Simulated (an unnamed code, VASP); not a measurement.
# Ru (Ruthenium): VASP beside the unnamed code

Wanted: the spread between two codes on one cell, functional and k mesh. The cell is taken from a series of runs on this material, whose earlier steps may have relaxed, scaled, displaced or heated it; both programs get it as it stands.

Main program and level: unnamed code; plane waves, with VASP 6.6.1 beside it; PBEsol.

## 1. The structure

It takes space group P6_3/mmc (No. 194, hexagonal). Conventional cell: a = 2.691 Å, b = 2.691 Å, c = 4.248 Å, α = 90.00°, β = 90.00°, γ = 120.00°. Nearest to Ru lie 12 Ru at 2.63 to 2.69 Å.

## 2. The unnamed code: zone-centre phonons, PBEsol

The unnamed code runs on its PAW soft_1 files.

Second derivatives magnify differences that forces hide, and they need a tight electronic threshold.

The input, input.yaml:

```yaml
crystal:
  lattice:
    - [2.6911927673, 0.0, 0.0]
    - [-1.3455963837, 2.330641303, 0.0]
    - [0.0, 0.0, 4.2476574495]
  atoms:
    - { symbol: Ru, position: [0.3333333333, 0.6666666667, 0.25] }
    - { symbol: Ru, position: [0.6666666667, 0.3333333333, 0.75] }
kpoints:
  mp_grid: { grid: [24, 24, 12] }
hamiltonian:
  xc: pbesol
  pseudopotentials: { kind: paw, paw: { folder: soft_1 }, xc_functional: pbe }
scf:
  occupations: { method: methfessel_paxton, width: 0.2 }
output:
  eigenvalues: true
phonons:
  method: dfpt
  qmesh: [4, 4, 6]
  temperatures: { t_max: 1000, t_step: 50 }
  qpath:
    path:
      - [[0.0, 0.0, 0.0], [0.5, 0.0, 0.0], [0.33333333, 0.33333333, 0.0], [0.0, 0.0, 0.0], [0.0, 0.0, 0.5], [0.5, 0.0, 0.5], [0.33333333, 0.33333333, 0.5], [0.0, 0.0, 0.5]]
      - [[0.5, 0.0, 0.5], [0.5, 0.0, 0.0]]
      - [[0.33333333, 0.33333333, 0.5], [0.33333333, 0.33333333, 0.0]]
    npoints: 10
```

Launch:

```console
> dft run input.yaml --threads 4 --pin off --max-ram 15360MiB --backend cpu --events-out ev --progress --plain --runs-dir out
```

Numbers of over 12 decimals in the logs are rounded to 6 here.

Log:

```text
Engine: dft, aarch64-unknown-linux-gnu
Pseudopotentials: kind: paw
Pseudopotential: Ru, paw, valence charge 16, recommended cutoff 420 eV (normal), soft_1/Ru.paw
Functional definition: PBEsol
  exchange = pbesol_x
  correlation = pbesol_c
Crystal: 2 atoms, lattice volume = 26.642 Å³
Basis set: ecut = 420 eV, 537 PW (Γ), exchange–correlation on 36×36×60 points (8 copies of the dense FFT grid, shifted against one another)
Bands: 20, of which v1, the nominal top of the filled ones, is band 16 counted from 1 (15 counted from 0)
Symmetry: 24 space group operations
k-points: 427 of 6912
Non-local potential: Ru, projectors of the file, l = 0: 3, l = 1: 2, l = 2: 2, l = 3: 1
PAW form: soft (Blöchl's): semilocal exchange-correlation on the pseudo side does not see the compensation charge
PAW frozen core: Ru, regenerated for the run's functional, and the local potential with it (the file was generated under x = pbe(κ = 0.804, μ = 0.219515), c = pbe(β = 0.066725))
PAW one-centre angular grid: Ru, 590 points (default); XC on 64 Gauss nodes
Initial density: superposition of atomic densities (chi_scale 0.1, normalization cell)
Initial wavefunctions: pseudopotential atomic-orbital guess
Functional: x = pbesol(κ = 0.804, μ = 0.123457), c = pbesol(β = 0.046)
SCF iter   1: F=—  HF=-11634.560264 eV  |F-HF|=—  |Δ(HF+E_count)|=         —  Δρ=1.31e-1  dr2=4.35e0  ethr=3.10e-3  ⟨swp⟩=5.1  Hψ=74611  notcnv=0  defer=43
automatic band count: the SCF goes on with 24 bands, as 20 were too few: they end inside the smearing window of the response
preconditioner: auto → none  [metal: Δε(μ)=0.007 eV  Ē_g=11.711 eV  σ=0.200 eV  W_gap=0.03  n_scr=8 (ndim 8)  ℏωp=28.8 eV  f_vac=0.000  D(μ)=1.46/eV (n_scr^D=22)  sad-step TF]
SCF iter   2: F=—  HF=-11633.564201 eV  |F-HF|=—  |Δ(HF+E_count)|=   9.96e-1  S|Δr|=    0.00e0  Δρ=7.51e-2  dr2=1.42e0  ethr=3.10e-3  ⟨swp⟩=2.8  Hψ=20062  notcnv=0  defer=1155
SCF iter   3: F=—  HF=-11633.093017 eV  |F-HF|=—  |Δ(HF+E_count)|=   4.71e-1  S|Δr|=    0.00e0  Δρ=3.90e-3  dr2=1.73e-3  ethr=3.10e-3  ⟨swp⟩=2.2  Hψ=15181  notcnv=0  defer=1155
SCF iter   4: F=—  HF=-11633.094423 eV  |F-HF|=—  |Δ(HF+E_count)|=   1.41e-3  S|Δr|=    0.00e0  Δρ=3.62e-4  dr2=1.22e-5  ethr=5.40e-6  ⟨swp⟩=2.6  Hψ=20507  notcnv=0  defer=1079
SCF iter   5: F=—  HF=-11633.094430 eV  |F-HF|=—  |Δ(HF+E_count)|=   6.82e-6  S|Δr|=    0.00e0  Δρ=1.39e-4  dr2=2.74e-6  ethr=3.82e-8  ⟨swp⟩=2.1  Hψ=15414  notcnv=0  defer=1079
SCF iter   6: F=—  HF=-11633.094428 eV  |F-HF|=—  |Δ(HF+E_count)|=   1.68e-6  S|Δr|=    0.00e0  Δρ=2.03e-5  dr2=4.87e-8  ethr=8.56e-9  ⟨swp⟩=2.8  Hψ=16480  notcnv=0  defer=1079
SCF iter   7: F=—  HF=-11633.094428 eV  |F-HF|=—  |Δ(HF+E_count)|=   1.18e-8  S|Δr|=    0.00e0  Δρ=2.34e-6  dr2=1.01e-9  ethr=1.52e-10  ⟨swp⟩=2.5  Hψ=15407  notcnv=0  defer=1079
SCF iter   8: F=-11633.094428 eV  HF=-11633.094428 eV  |F-HF|=3.64e-12  |Δ(HF+E_count)|=  4.73e-11  S|Δr|=    0.00e0  Δρ=1.65e-7  dr2=5.27e-12  ethr=1.00e-12  ⟨swp⟩=9.0  Hψ=59582  notcnv=0
SCF 1 converged in 8 iterations: F = -11633.094428 eV  dr2 = 5.27e-12
  greatest PAW one-centre occupation: 1.000 electrons in one spin orbital (limit 2), on the Ru atom at site 1 (counted from 0), in its partial waves of l = 0
NSCF: frozen V_eff on 427 k-points
NSCF: frozen V_eff on 1099 k-points
DFPT response loops at q = (0, 0, 0) (fractional): preconditioner auto → Kerker (q_TF=auto, 2.813 Å⁻¹) (partly filled bands, converged f_vac=0.000); β = 1.00, the filter's whole step (`scf.mixing.beta` (0.50) is not read by the response loops under this deck's `scf.mixing.preconditioner`; to damp them name `kerker` or `kerker_dos`, under which they read `scf.mixing.beta`, and type it under 1.00, their step now; both keys bind the ground state too); Broyden in place of MSR1
NSCF: frozen V_eff on 3768 k-points
DFPT response loops at q = (0, 0, 0.166667) (fractional): mixed as the last ones told, above
NSCF: frozen V_eff on 3768 k-points
DFPT response loops at q = (0, 0, 0.333333) (fractional): mixed as the last ones told, above
NSCF: frozen V_eff on 2198 k-points
DFPT response loops at q = (0, 0, -0.5) (fractional): mixed as the last ones told, above
NSCF: frozen V_eff on 4200 k-points
DFPT response loops at q = (0, 0.25, 0) (fractional): mixed as the last ones told, above
NSCF: frozen V_eff on 7200 k-points
DFPT response loops at q = (0, 0.25, 0.166667) (fractional): mixed as the last ones told, above
NSCF: frozen V_eff on 7200 k-points
DFPT response loops at q = (0, 0.25, 0.333333) (fractional): mixed as the last ones told, above
NSCF: frozen V_eff on 4200 k-points
DFPT response loops at q = (0, 0.25, -0.5) (fractional): mixed as the last ones told, above
NSCF: frozen V_eff on 2198 k-points
DFPT response loops at q = (0, -0.5, 0) (fractional): mixed as the last ones told, above
NSCF: frozen V_eff on 3768 k-points
DFPT response loops at q = (0, -0.5, 0.166667) (fractional): mixed as the last ones told, above
NSCF: frozen V_eff on 3768 k-points
DFPT response loops at q = (0, -0.5, 0.333333) (fractional): mixed as the last ones told, above
NSCF: frozen V_eff on 2198 k-points
DFPT response loops at q = (0, -0.5, -0.5) (fractional): mixed as the last ones told, above
NSCF: frozen V_eff on 8064 k-points
[...]
DFPT response loops at q = (0.25, 0.25, -0.5) (fractional): mixed as the last ones told, above
SCF converged after 8 iterations
Stability not checked: this state was not tested for a lower state beside it, because cold or Methfessel-Paxton smearing, or corrected tetrahedra, fill the levels in a way that the test cannot read (fill_not_monotonic; see scf.lower_state_search)
Free energy (F): -11633.094428 eV
Harris-Foulkes:  -11633.094428 eV  (|F-HF|=3.64e-12)
Internal energy: -11633.092341 eV  (E = F + TS)
E sigma→0 (E₀):  -11633.093906 eV
Entropy (-TS):   -0.002086 eV (-1.043 meV/atom)
Fermi energy:    23.742934 eV
--- Per-component energies (eV) ---
  E_band       = -100.820671
  E_kinetic    = 921.608818
  E_local      = -2500.832505  (includes V_loc(G=0)·N_el)
  E_nonlocal   = 828.416124
  E_hartree    = 826.643699
  E_xc         = -338.994736
  E_vxc        = -430.106685  (∫ρ·V_xc dr)
  E_paw        = -6879.957733  (= ΣΔE_a)
  E_vpaw       = -573.195132  (= ΣTr[D̂ρ^β])
  E_aug_tail   = 0.001174  (compensation charges beyond the density's cutoff)
  E_ewald      = -4490.483777
  E_core_change = 0.506593  (= ΣΔE_core)
  E_smearing   = -0.002086  (= −TS)
  E_closure    = -0.000000  (closes the sum)
  Σ components = -11633.094428   (vs F -11633.094428, Δ=0.00e0)
--- Band table (eV; the first three rows and the last of 427) ---
  k-point 0: bands = [... 12 lower, 21.2479, 21.7501, 21.7501, 22.2735, 22.2735, 24.9545, 24.9545, 25.0092, ... 4 higher]
  k-point 1: bands = [... 12 lower, 21.2067, 21.7006, 21.7006, 22.3908, 22.3908, 24.7390, 24.9614, 24.9614, ... 4 higher]
  k-point 2: bands = [... 12 lower, 21.0925, 21.5665, 21.5665, 22.6858, 22.6858, 24.0434, 24.9657, 24.9657, ... 4 higher]
  k-point 426: bands = [... 12 lower, 20.9252, 20.9252, 22.5005, 22.5005, 24.9918, 24.9918, 32.2919, 32.2919, ... 4 higher]
--- Phonons (Γ-DFPT): 2 representative perturbations + reference (Σ response iterations 6) ---
  ASR residual: 1.702e-4 → 0.000e0 eV/Å²; symmetrization residual: 9.120e-10 eV/Å²
  ASR residual per site (eV/Å²): 1.70e-4 1.70e-4
  Γ frequencies (cm⁻¹): 0.00 0.00 0.00 206.80 206.80 266.61
--- Phonons (arbitrary-q DFPT): 16 irreducible q on the 4×4×6 mesh ---
  q = [0.0000, 0.0000, 0.0000] (star 1, of the zone-centre solve; hermiticity 6.90e-11, symmetrization 3.45e-11): -0.00 -0.00 0.00 206.80 206.80 266.61
  q = [0.0000, 0.0000, 0.1667] (star 2, 2 solved perturbations in 2616 linear systems a pass and spin channel, the states on 1884 of 6912 k-point pairs; hermiticity 3.36e-9, symmetrization 1.68e-9): 51.25 51.25 95.19 194.84 194.84 253.88
  q = [0.0000, 0.0000, 0.3333] (star 2, 2 solved perturbations in 2616 linear systems a pass and spin channel, the states on 1884 of 6912 k-point pairs; hermiticity 2.96e-9, symmetrization 1.48e-9): 96.43 96.43 175.25 175.25 175.63 229.29
  q = [0.0000, 0.0000, -0.5000] (star 1, 2 solved perturbations in 1526 linear systems a pass and spin channel, the states on 1099 of 6912 k-point pairs; hermiticity 2.53e-9, symmetrization 1.27e-9): 141.75 141.75 141.75 141.75 220.78 220.78
  q = [0.0000, 0.2500, 0.0000] (star 6, 3 solved perturbations on 2100 of 6912 k-point pairs; hermiticity 2.51e-7, symmetrization 4.27e-10): 126.00 131.30 206.46 225.45 239.07 243.12
  q = [0.0000, 0.2500, 0.1667] (star 12, 3 solved perturbations on 3600 of 6912 k-point pairs; hermiticity 1.84e-6, symmetrization 3.86e-10): 131.94 135.93 219.98 220.56 226.04 257.54
  q = [0.0000, 0.2500, 0.3333] (star 12, 3 solved perturbations on 3600 of 6912 k-point pairs; hermiticity 3.69e-7, symmetrization 3.20e-10): 146.30 159.98 194.90 207.67 242.38 262.58
  q = [0.0000, 0.2500, -0.5000] (star 6, 3 solved perturbations on 2100 of 6912 k-point pairs; hermiticity 4.94e-7, symmetrization 2.91e-10): 171.94 171.94 186.53 186.53 259.82 259.82
  q = [0.0000, -0.5000, 0.0000] (star 3, 3 solved perturbations on 1099 of 6912 k-point pairs; hermiticity 6.54e-9, symmetrization 3.17e-10): 141.78 175.39 181.43 215.60 216.76 217.50
  q = [0.0000, -0.5000, 0.1667] (star 6, 3 solved perturbations on 1884 of 6912 k-point pairs; hermiticity 2.05e-7, symmetrization 3.09e-10): 146.82 170.45 197.76 215.66 226.69 241.18
  q = [0.0000, -0.5000, 0.3333] (star 6, 3 solved perturbations on 1884 of 6912 k-point pairs; hermiticity 1.76e-7, symmetrization 2.83e-10): 155.64 166.26 181.72 205.95 246.65 260.00
  q = [0.0000, -0.5000, -0.5000] (star 3, 3 solved perturbations on 1099 of 6912 k-point pairs; hermiticity 6.07e-7, symmetrization 2.73e-10): 163.57 163.57 186.16 186.16 257.25 257.25
  q = [0.2500, 0.2500, 0.0000] (star 6, 2 solved perturbations in 6132 linear systems a pass and spin channel, the states on 4032 of 6912 k-point pairs; hermiticity 2.44e-7, symmetrization 3.29e-13): 170.73 196.38 197.85 204.52 219.25 259.78
  q = [0.2500, 0.2500, 0.1667] (star 12, 2 solved perturbations in 10512 linear systems a pass and spin channel, the states on 6912 of 6912 k-point pairs; hermiticity 2.08e-7, symmetrization 1.83e-11): 170.33 199.43 204.05 219.55 236.15 255.93
  q = [0.2500, 0.2500, 0.3333] (star 12, 2 solved perturbations in 10512 linear systems a pass and spin channel, the states on 6912 of 6912 k-point pairs; hermiticity 5.44e-7, symmetrization 2.70e-11): 160.05 181.90 218.67 237.13 250.74 253.76
  q = [0.2500, 0.2500, -0.5000] (star 6, 2 solved perturbations in 6132 linear systems a pass and spin channel, the states on 4032 of 6912 k-point pairs; hermiticity 4.42e-7, symmetrization 1.12e-11): 166.57 166.57 232.55 232.55 253.36 253.36
  sum rule: each row above includes the acoustic sum rule's correction from the zone centre's row sums; it moved no ω² by more than (0.68 cm⁻¹)²
  mesh force constants: q→R imaginary residual 9.95e-19; ASR residual 1.702e-4 → 0.000e0 eV/Å²; symmetrization residual 1.776e-14 eV/Å²
  interpolated dispersion: 93 rows × 6 modes
  density of states and harmonic sums: on the 28×28×18 q-mesh, interpolated from the force constants of a 4×4×6 supercell (no non-analytic term)
  largest difference from the sums on the solved wave vectors: F 4.57e-3 eV, S 7.25e-6 and C_V 2.67e-6 eV/K
  zero-point energy: 0.075456 eV/cell   skipped modes (ω ≤ 0): 3   left out of the sums: 3.54e-5 of the cell's modes: C_V's classical limit lies that fraction below 3 k_B per atom; for a crystal, a wire or a layer, F and S can be off by more, and a phonons.interpolated_qmesh denser along its periods is the remedy for the sampling
```

Wall time 20 min (4 threads of Arm Neoverse V2, shared host); peak memory 8.8 GiB.

[end of part 1 of 2]

[Lines on the potential files, build, host, timing and source positions are cut from VASP's logs without a mark.]

[Logs are printed without paths, hosts, clocks, repeated set-up lines and the standing remarks that a program may print on its own settings, such as how far it seeks lower states.]

[Hosts, paths, dates, database ids (printed as entryN), source tags and the programs' standing remarks are cut or masked in the printed files.]

[VASP runs that did not converge can be left out without a line of their own.]
